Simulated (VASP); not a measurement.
The system is CeNiAsO.

```
CELL_PARAMETERS angstrom
4.01454 0.00000 0.00000
0.00000 4.01454 0.00000
0.00000 0.00000 7.90723
ATOMIC_POSITIONS crystal
Ce 0.50000 0.00000 0.15474
Ce 0.00000 0.50000 0.84526
As 0.50000 0.00000 0.64863
As 0.00000 0.50000 0.35137
Ni 0.50000 0.50000 0.50000
Ni 0.00000 0.00000 0.50000
O 0.50000 0.50000 0.00000
O 0.00000 0.00000 0.00000
```

The cell is a database's computed one.

| Quantity | Value |
| --- | --- |
| Program | VASP 6.6.1 |
| Task | relaxation of cell and atoms |
| Functional | revPBE |
| Potentials or basis | VASP PAW PBE potentials, release 64 (Ce, As, Ni, O) |
| Cutoff | 600 eV |
| k mesh | 5 × 5 × 3 |
| Occupations | fermi-dirac, width 0.05 eV |
| Spin | collinear spin, ferromagnetic start |
| Starting moments | [1.0, 1.0, 0.0, 0.0, 1.0, 1.0, 0.0, 0.0] μB |

At the start: pressure 3.5 GPa; volume 15.93 Å³/atom.

Q: How do energy, volume and symmetry change on relaxing?

A: Over 10 steps the energy falls by 7.3 meV/atom and the volume is 16.34 Å³/atom (+2.6 %); space group P4/nmm (No. 129, to 0.05 Å); moment 0.00 μB per cell.

The path:
```tsv
step	energy change (eV)	largest force (eV/Å)	pressure (GPa)	volume (Å³)
1	0.0000	0.5570	3.48	127.44
2	-0.0112	0.5042	-3.15	133.93
3	-0.0438	0.2853	-0.21	130.84
4	-0.0529	0.1183	-0.15	130.88
5	-0.0560	0.0841	-0.01	130.92
6	-0.0577	0.0424	-0.04	130.90
7	-0.0587	0.0255	-0.09	130.86
8	-0.0587	0.0294	-0.07	130.86
9	-0.0587	0.0131	0.14	130.67
10	-0.0588	0.0092	0.06	130.73
```

Final structure:
```xyz
8
Lattice="4.0259 0.0000 0.0000 0.0000 4.0259 0.0000 0.0000 0.0000 8.0659" Properties=species:S:1:pos:R:3 pbc="T T T"
Ce    2.0129    0.0000    1.2268
Ce    0.0000    2.0129    6.8392
As    2.0129    4.0259    5.2763
As    0.0000    2.0129    2.7896
Ni    2.0129    2.0129    4.0330
Ni    0.0000    0.0000    4.0330
O     2.0129    2.0129    8.0659
O     0.0000    0.0000    8.0659
```

Caveat: the magnetic or orbital state may not be the lowest; the PAW data sets were made with another functional, which shifts forces and pressure a little; without U or exact exchange the f levels are misplaced, which can close gaps and shift moments and volumes.

Cost: the revPBE cell relaxation behind this (8 atoms in its input) took 14 min of wall time on one MPI rank of Intel Xeon 6975P-C (Granite Rapids). The command was `mpirun -np 1 vasp_std > vasp.out`. The host was shared, so the time is rough.
